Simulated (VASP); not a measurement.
# NbCo2 (Fd-3m) in VASP: single point with r2SCAN

Aim: the single point of NbCo2 with r2SCAN.

All numbers are computed with VASP 6.6.1; they aren't measurements. Logs are shortened: lines on timing, memory, paths and dates and some standing lists are left out, and cuts for length are marked.

### Step 1. Starting point

It takes space group Fd-3m (No. 227, cubic). Conventional cell: a = 6.774 Å, b = 6.774 Å, c = 6.774 Å, α = 90.00°, β = 90.00°, γ = 90.00°. Nb (site symmetry -43m) is surrounded by 12 Co at 2.81 Å and 4 Nb at 2.93 Å. Co (site symmetry -3m) has 6 Co at 2.39 Å as nearest neighbours.

### Step 2. Single point, r2SCAN

Contents of POSCAR:

```
NbCo2
1.0
    0.0000000000      3.3870000000      3.3870000000
    3.3870000000      0.0000000000      3.3870000000
    3.3870000000      3.3870000000      0.0000000000
Nb Co
2 4
Direct
    0.5000000000      0.5000000000      0.5000000000
    0.7500000000      0.7500000000      0.7500000000
    0.1250000000      0.1250000000      0.1250000000
    0.6250000000      0.1250000000      0.1250000000
    0.1250000000      0.1250000000      0.6250000000
    0.1250000000      0.6250000000      0.1250000000
```

Contents of INCAR.step1:

```
PREC     = Accurate       # precision mode
ENCUT    = 520            # plane-wave cutoff, eV
ISMEAR   = 0              # smearing method
SIGMA    = 0.1            # smearing width, eV
LREAL    = False          # projectors in reciprocal space
LASPH    = True           # aspherical terms in the spheres
NELM     = 100            # most SCF steps
NBANDS   = 40             # bands
GGA      = PE             # functional
ALGO     = Normal         # electronic algorithm
EDIFF    = 1E-4           # SCF threshold, eV
LWAVE    = True           # write WAVECAR
LCHARG   = False          # write CHGCAR
```

Contents of INCAR.step2:

```
PREC     = Accurate       # precision mode
ENCUT    = 520            # plane-wave cutoff, eV
EDIFF    = 1E-6           # SCF threshold, eV
ISMEAR   = 0              # smearing method
SIGMA    = 0.1            # smearing width, eV
LREAL    = False          # projectors in reciprocal space
LASPH    = True           # aspherical terms in the spheres
NELM     = 100            # most SCF steps
ALGO     = Normal         # electronic algorithm
ISIF     = 2              # what is computed and relaxed
LWAVE    = False          # write WAVECAR
LCHARG   = True           # write CHGCAR
METAGGA  = R2SCAN         # meta-GGA
LMIXTAU  = True         
LELF     = True           # ELF
LVHAR    = True         
NBANDS   = 40             # bands
ISTART   = 1
```

Contents of KPOINTS:

```
Automatic mesh
0
Gamma
  10 10 10
```

Potentials or basis: VASP PAW PBE potentials, release 64 (Nb_sv, Co).

The run is started by

```sh
> cat potpaw_PBE.64/Nb_sv/POTCAR potpaw_PBE.64/Co/POTCAR > POTCAR
> cp INCAR.step1 INCAR
> mpirun -np 1 vasp_std > vasp.out
> cp INCAR.step2 INCAR
> mpirun -np 1 vasp_std > vasp.out
```

OUTCAR:

```text
PREC = Accurate
   ENCUT = 520
   EDIFF = 1E-6
   ISMEAR = 0
   LREAL = False
   LASPH = True
   NELM = 100
   ISIF = 2
   METAGGA = R2SCAN
   ISTART = 1

 ion  position               nearest neighbor table
   1  0.500  0.500  0.500-   3 2.81   5 2.81   6 2.81   3 2.81   4 2.81   5 2.81   3 2.81   4 2.81
                             6 2.81   4 2.81   5 2.81   6 2.81   2 2.93   2 2.93   2 2.93   2 2.93
   2  0.750  0.750  0.750-   4 2.81   5 2.81   6 2.81   3 2.81   4 2.81   6 2.81   3 2.81   4 2.81
                             5 2.81   3 2.81   5 2.81   6 2.81   1 2.93   1 2.93   1 2.93   1 2.93
   3  0.125  0.125  0.125-   4 2.39   5 2.39   6 2.39   5 2.39   6 2.39   4 2.39   1 2.81   2 2.81
                             1 2.81   2 2.81   1 2.81   2 2.81
   4  0.625  0.125  0.125-   3 2.39   5 2.39   6 2.39   3 2.39   5 2.39   6 2.39   2 2.81   1 2.81
                             1 2.81   2 2.81   2 2.81   1 2.81
   5  0.125  0.125  0.625-   3 2.39   3 2.39   4 2.39   6 2.39   6 2.39   4 2.39   1 2.81   2 2.81
                             1 2.81   2 2.81   1 2.81   2 2.81
   6  0.125  0.625  0.125-   3 2.39   5 2.39   3 2.39   4 2.39   5 2.39   4 2.39   2 2.81   1 2.81
                             2 2.81   2 2.81   1 2.81   1 2.81

  LATTYP: Found a face centered cubic cell.
 ALAT       =     6.7740000000

  Lattice vectors:

 A1 = (   0.0000000000,   3.3870000000,   3.3870000000)
 A2 = (   3.3870000000,   0.0000000000,   3.3870000000)
 A3 = (   3.3870000000,   3.3870000000,   0.0000000000)

Analysis of symmetry for initial positions (statically):
=====================================================================
 Subroutine PRICEL returns:
 Original cell was already a primitive cell.

 Routine SETGRP: Setting up the symmetry group for a
 face centered cubic supercell.

 Subroutine GETGRP returns: Found 48 space group operations
 (whereof 24 operations were pure point group operations)
 out of a pool of 48 trial point group operations.

The static configuration has the point symmetry T_d .
 The point group associated with its full space group is O_h .

Analysis of symmetry for dynamics (positions and initial velocities):
=====================================================================
 Subroutine PRICEL returns:
 Original cell was already a primitive cell.

 Routine SETGRP: Setting up the symmetry group for a
 face centered cubic supercell.

 Subroutine GETGRP returns: Found 48 space group operations
 (whereof 24 operations were pure point group operations)
 out of a pool of 48 trial point group operations.

The dynamic configuration has the point symmetry T_d .
 The point group associated with its full space group is O_h .

 Subroutine INISYM returns: Found 48 space group operations
 (whereof 24 operations are pure point group operations),
 and found     1 'primitive' translations

----------------------------------------------------------------------------------------

                                     Primitive cell

  volume of cell :      77.7098

  direct lattice vectors                    reciprocal lattice vectors
     0.000000000  3.387000000  3.387000000    -0.147623265  0.147623265  0.147623265
     3.387000000  0.000000000  3.387000000     0.147623265 -0.147623265  0.147623265
     3.387000000  3.387000000  0.000000000     0.147623265  0.147623265 -0.147623265

  length of vectors
     4.789941336  4.789941336  4.789941336     0.255690996  0.255690996  0.255690996

  position of ions in fractional coordinates (direct lattice)
     0.500000000  0.500000000  0.500000000
     0.750000000  0.750000000  0.750000000
     0.125000000  0.125000000  0.125000000
     0.625000000  0.125000000  0.125000000
     0.125000000  0.125000000  0.625000000
     0.125000000  0.625000000  0.125000000

  ion indices of the primitive-cell ions
   primitive index   ion index
                 1           1
                 2           2
                 3           3
                 4           4
                 5           5
                 6           6

----------------------------------------------------------------------------------------

 KPOINTS: Automatic mesh

Automatic generation of k-mesh.
 Grid dimensions read from file:
 generate k-points for:   10   10   10

 Generating k-lattice:

  Cartesian coordinates                     Fractional coordinates (reciprocal lattice)
    -0.014762327  0.014762327  0.014762327     0.100000000  0.000000000  0.000000000
     0.014762327 -0.014762327  0.014762327     0.000000000  0.100000000  0.000000000
     0.014762327  0.014762327 -0.014762327     0.000000000  0.000000000  0.100000000

  Length of vectors
     0.025569100  0.025569100  0.025569100

  Shift w.r.t. Gamma in fractional coordinates (k-lattice)
     0.000000000  0.000000000  0.000000000

 Subroutine IBZKPT returns following result:
 ===========================================

 Found     47 irreducible k-points:

 Following reciprocal coordinates:
            Coordinates               Weight
  0.000000  0.000000  0.000000      1.000000
  0.100000  0.000000  0.000000      8.000000
  0.200000  0.000000  0.000000      8.000000
  0.300000  0.000000  0.000000      8.000000
  0.400000  0.000000  0.000000      8.000000
  0.500000  0.000000  0.000000      4.000000
[... 16 lines left out ...]
  0.300000  0.300000  0.000000      6.000000
  0.400000  0.300000  0.000000     24.000000
 [... further k-points ...]
   k-points           NKPTS =     47   k-points in BZ     NKDIM =     47   number of bands    NBANDS=     40
   number of dos      NEDOS =    301   number of ions     NIONS =      6
   total plane-waves  NPLWV =  46656
   dimension x,y,z NGX =    36 NGY =   36 NGZ =   36
   dimension x,y,z NGXF=    72 NGYF=   72 NGZF=   72
   ions per type =               2   4
   NGX,Y,Z   is equivalent  to a cutoff of  12.49, 12.49, 12.49 a.u.
   NGXF,Y,Z  is equivalent  to a cutoff of  24.99, 24.99, 24.99 a.u.
 SYSTEM =  unknown system
   PREC   = accura    normal or accurate (medium, high low for compatibility)
   ISTART =      1    job   : 0-new  1-cont  2-samecut
   ICHARG =      0    charge: 1-file 2-atom 10-const
   ISPIN  =      1    spin polarized calculation?
   LNONCOLLINEAR =      F non collinear calculations
   LSORBIT =      F    spin-orbit coupling
   LASPH  =      T    aspherical Exc in radial PAW
   ENCUT  =  520.0 eV  38.22 Ry    6.18 a.u.   8.91  8.91  8.91*2*pi/ulx,y,z
   NELM   =    100;   NELMIN=  2; NELMDL=  0     # of ELM steps
   EDIFF  = 0.1E-05   stopping-criterion for ELM
   LREAL  =      F    real-space projection
   EDIFFG = 0.1E-04   stopping-criterion for IOM
   NSW    =      0    number of steps for IOM
   IBRION =     -1    ionic relax: 0-MD 1-quasi-New 2-CG
   NFREE  =      0    steps in history (QN), initial steepest desc. (CG)
   ISIF   =      2    stress and relaxation
   ISYM   =      2    0-nonsym 1-usesym 2-fastsym
   POTIM  = 0.5000    time-step for ionic-motion
   TEBEG  =    0.0;   TEEND  =   0.0 temperature during run
   PSTRESS=    0.0 pullay stress
   NELECT =      62.0000    total number of electrons
   NUPDOWN=      -1.0000    fix difference up-down
   EMIN   =  10.00;   EMAX   =-10.00  energy-range for DOS
   EFERMI =   0.00;   METHOD = LEGACY
   ISMEAR =     0;   SIGMA  =   0.10  broadening in eV -4-tet -1-fermi 0-gaus
   EFERMI_NEDOS =   21; number of points for ismear=-14 and -15
   IALGO  =     38    algorithm
   IMIX   =      4    mixing-type and parameters
     AMIX     =   0.40;   BMIX     =  1.00
     AMIX_MAG =   1.60;   BMIX_MAG =  1.00
  volume/ion in A,a.u.               =      12.95        87.40
  Fermi-wavevector in a.u.,A,eV,Ry     =   1.518379  2.869320 31.367890  2.305475
  Thomas-Fermi vector in A             =   2.627508
   LORBIT       =      0    0 simple, 1 ext, 2 COOP (PROOUT), +10 PAW based schemes
   METAGGA = R2SCAN    functional components
   LHFCALC =     F    Hartree Fock is set to
   AEXX    =    0.0000 exact exchange contribution
   IVDW    =     0    specifies the selected vdW correction
   LEPSILON=     F    determine dielectric tensor
   LRPA    =     F    only Hartree local field effects (RPA)
 non-spin polarized calculation
 Gauss-broadening in eV      SIGMA  =   0.10
  energy-cutoff  :      520.00
  volume of cell :       77.71
 maximum number of plane-waves:      2110
   NGX = 17   NGY = 17   NGZ = 17

 number of electron      62.0000029 magnetization

 Free energy of the ion-electron system (eV)
  ---------------------------------------------------
  ext. energy  EPLUGINS =         0.00000000
  ---------------------------------------------------
  free energy    TOTEN  =      -102.41665556 eV

  energy without entropy =     -102.36978612  energy(sigma->0) =     -102.39322084

 E-fermi :  11.0429     XC(G=0): -14.3397

 val. band max:       11.0402768541   @ k =  -0.4000   0.2000   0.1000
 cond. band min:      11.0489013150   @ k =  -0.4000   0.2000   0.0000
 fundamental gap:      0.0086244610
 Fermi energy:        11.0428828286

 k-point     1 :       0.0000    0.0000    0.0000
  band No.  band energies     occupation
      1     -45.9384      2.00000
      2     -45.7713      2.00000
      3     -21.3927      2.00000
      4     -21.3927      2.00000
      5     -21.3927      2.00000
      6     -21.0005      2.00000
[... 32 lines left out ...]
     39      14.4643      0.00000
     40      14.4643      0.00000

 k-point     2 :       0.1000    0.0000    0.0000
  band No.  band energies     occupation
      1     -45.9353      2.00000
      2     -45.7744      2.00000
      3     -21.3971      2.00000
      4     -21.3971      2.00000
      5     -21.3917      2.00000
      6     -21.0026      2.00000
[... 32 lines left out ...]
     39      14.4120      0.00000
     40      14.4120      0.00000

 k-point     3 :       0.2000    0.0000    0.0000
  band No.  band energies     occupation
      1     -45.9266      2.00000
      2     -45.7831      2.00000
      3     -21.4080      2.00000
      4     -21.4080      2.00000
      5     -21.3901      2.00000
      6     -21.0070      2.00000
[... 853 lines left out ...]
  band No.  band energies     occupation
      1     -45.9038      2.00000
      2     -45.8059      2.00000
      3     -21.4529      2.00000
      4     -21.4529      2.00000
      5     -21.3116      2.00000
      6     -21.0895      2.00000
[... 32 lines left out ...]
     39      14.0404      0.00000
     40      14.3054      0.00000

 k-point    24 :       0.4000    0.3000    0.0000
  band No.  band energies     occupation
      1     -45.8918      2.00000
      2     -45.8180      2.00000
      3     -21.4670      2.00000
      4     -21.4626      2.00000
      5     -21.2884      2.00000
      6     -21.1133      2.00000
[... 32 lines left out ...]
     39      13.9526      0.00000
     40      14.3929      0.00000

 [... further k-points ...]
[... 5 lines left out ...]
  --------------------------------------------------------------------------------------
  -------------------------------------------------------------------------------------
  Total       -5.0149738     -5.0149738     -5.0149738     -0.0000000      0.0000000      0.0000000
  in kB     -103.3959825   -103.3959825   -103.3959825     -0.0000000      0.0000000      0.0000000
  external PRESSURE =    -103.3959825 kB  Pullay stress =       0.0000000 kB

 VOLUME and BASIS-vectors are now :
 -----------------------------------------------------------------------------
  energy-cutoff  :      520.00
  volume of cell :       77.71
      direct lattice vectors                 reciprocal lattice vectors
     0.000000000  3.387000000  3.387000000    -0.147623265  0.147623265  0.147623265
     3.387000000  0.000000000  3.387000000     0.147623265 -0.147623265  0.147623265
     3.387000000  3.387000000  0.000000000     0.147623265  0.147623265 -0.147623265

 POSITION                                       TOTAL-FORCE (eV/Angst)
 -----------------------------------------------------------------------------------
      3.38700      3.38700      3.38700         0.000000     -0.000000     -0.000000
      5.08050      5.08050      5.08050         0.000000      0.000000      0.000000
      0.84675      0.84675      0.84675        -0.000000      0.000000      0.000000
      0.84675      2.54025      2.54025        -0.000000      0.000000     -0.000000
      2.54025      2.54025      0.84675        -0.000000      0.000000     -0.000000
      2.54025      0.84675      2.54025        -0.000000      0.000000      0.000000
 -----------------------------------------------------------------------------------
    total drift:                                0.000000      0.000000      0.000000

  FREE ENERGIE OF THE ION-ELECTRON SYSTEM (eV)
  ---------------------------------------------------
  free  energy   TOTEN  =      -102.4166555647 eV

  energy  without entropy=     -102.3697861196  energy(sigma->0) =     -102.39322084
```

Run time: 8.4 min. Hardware: 1 thread of AMD EPYC 9R45 (Zen 5), shared host; peak memory 0.26 GiB.

What came out:

```
Free energy            : -102.4167 eV
Pressure               : -10.3 GPa
Band gap on the k mesh : none (metal or under the smearing width)
```

Levels at points of the mesh, in eV from the Fermi level:
| k point | band 29 | band 30 | band 31 | band 32 | band 33 | band 34 |
| --- | --- | --- | --- | --- | --- | --- |
| (0.00, 0.00, 0.00) | -0.67 | -0.67 | -0.67 | 0.74 | 0.74 | 0.74 |
| (0.50, 0.00, 0.00) | -0.46 | -0.30 | -0.30 | 0.35 | 0.35 | 0.67 |
| (0.50, 0.50, 0.00) | -0.59 | -0.59 | -0.32 | -0.32 | 0.63 | 0.63 |

Caveat: the PAW data sets were made with another functional, which shifts forces and pressure a little. Spin polarisation is off, so any magnetic state and its effect on volume and gap are missing.
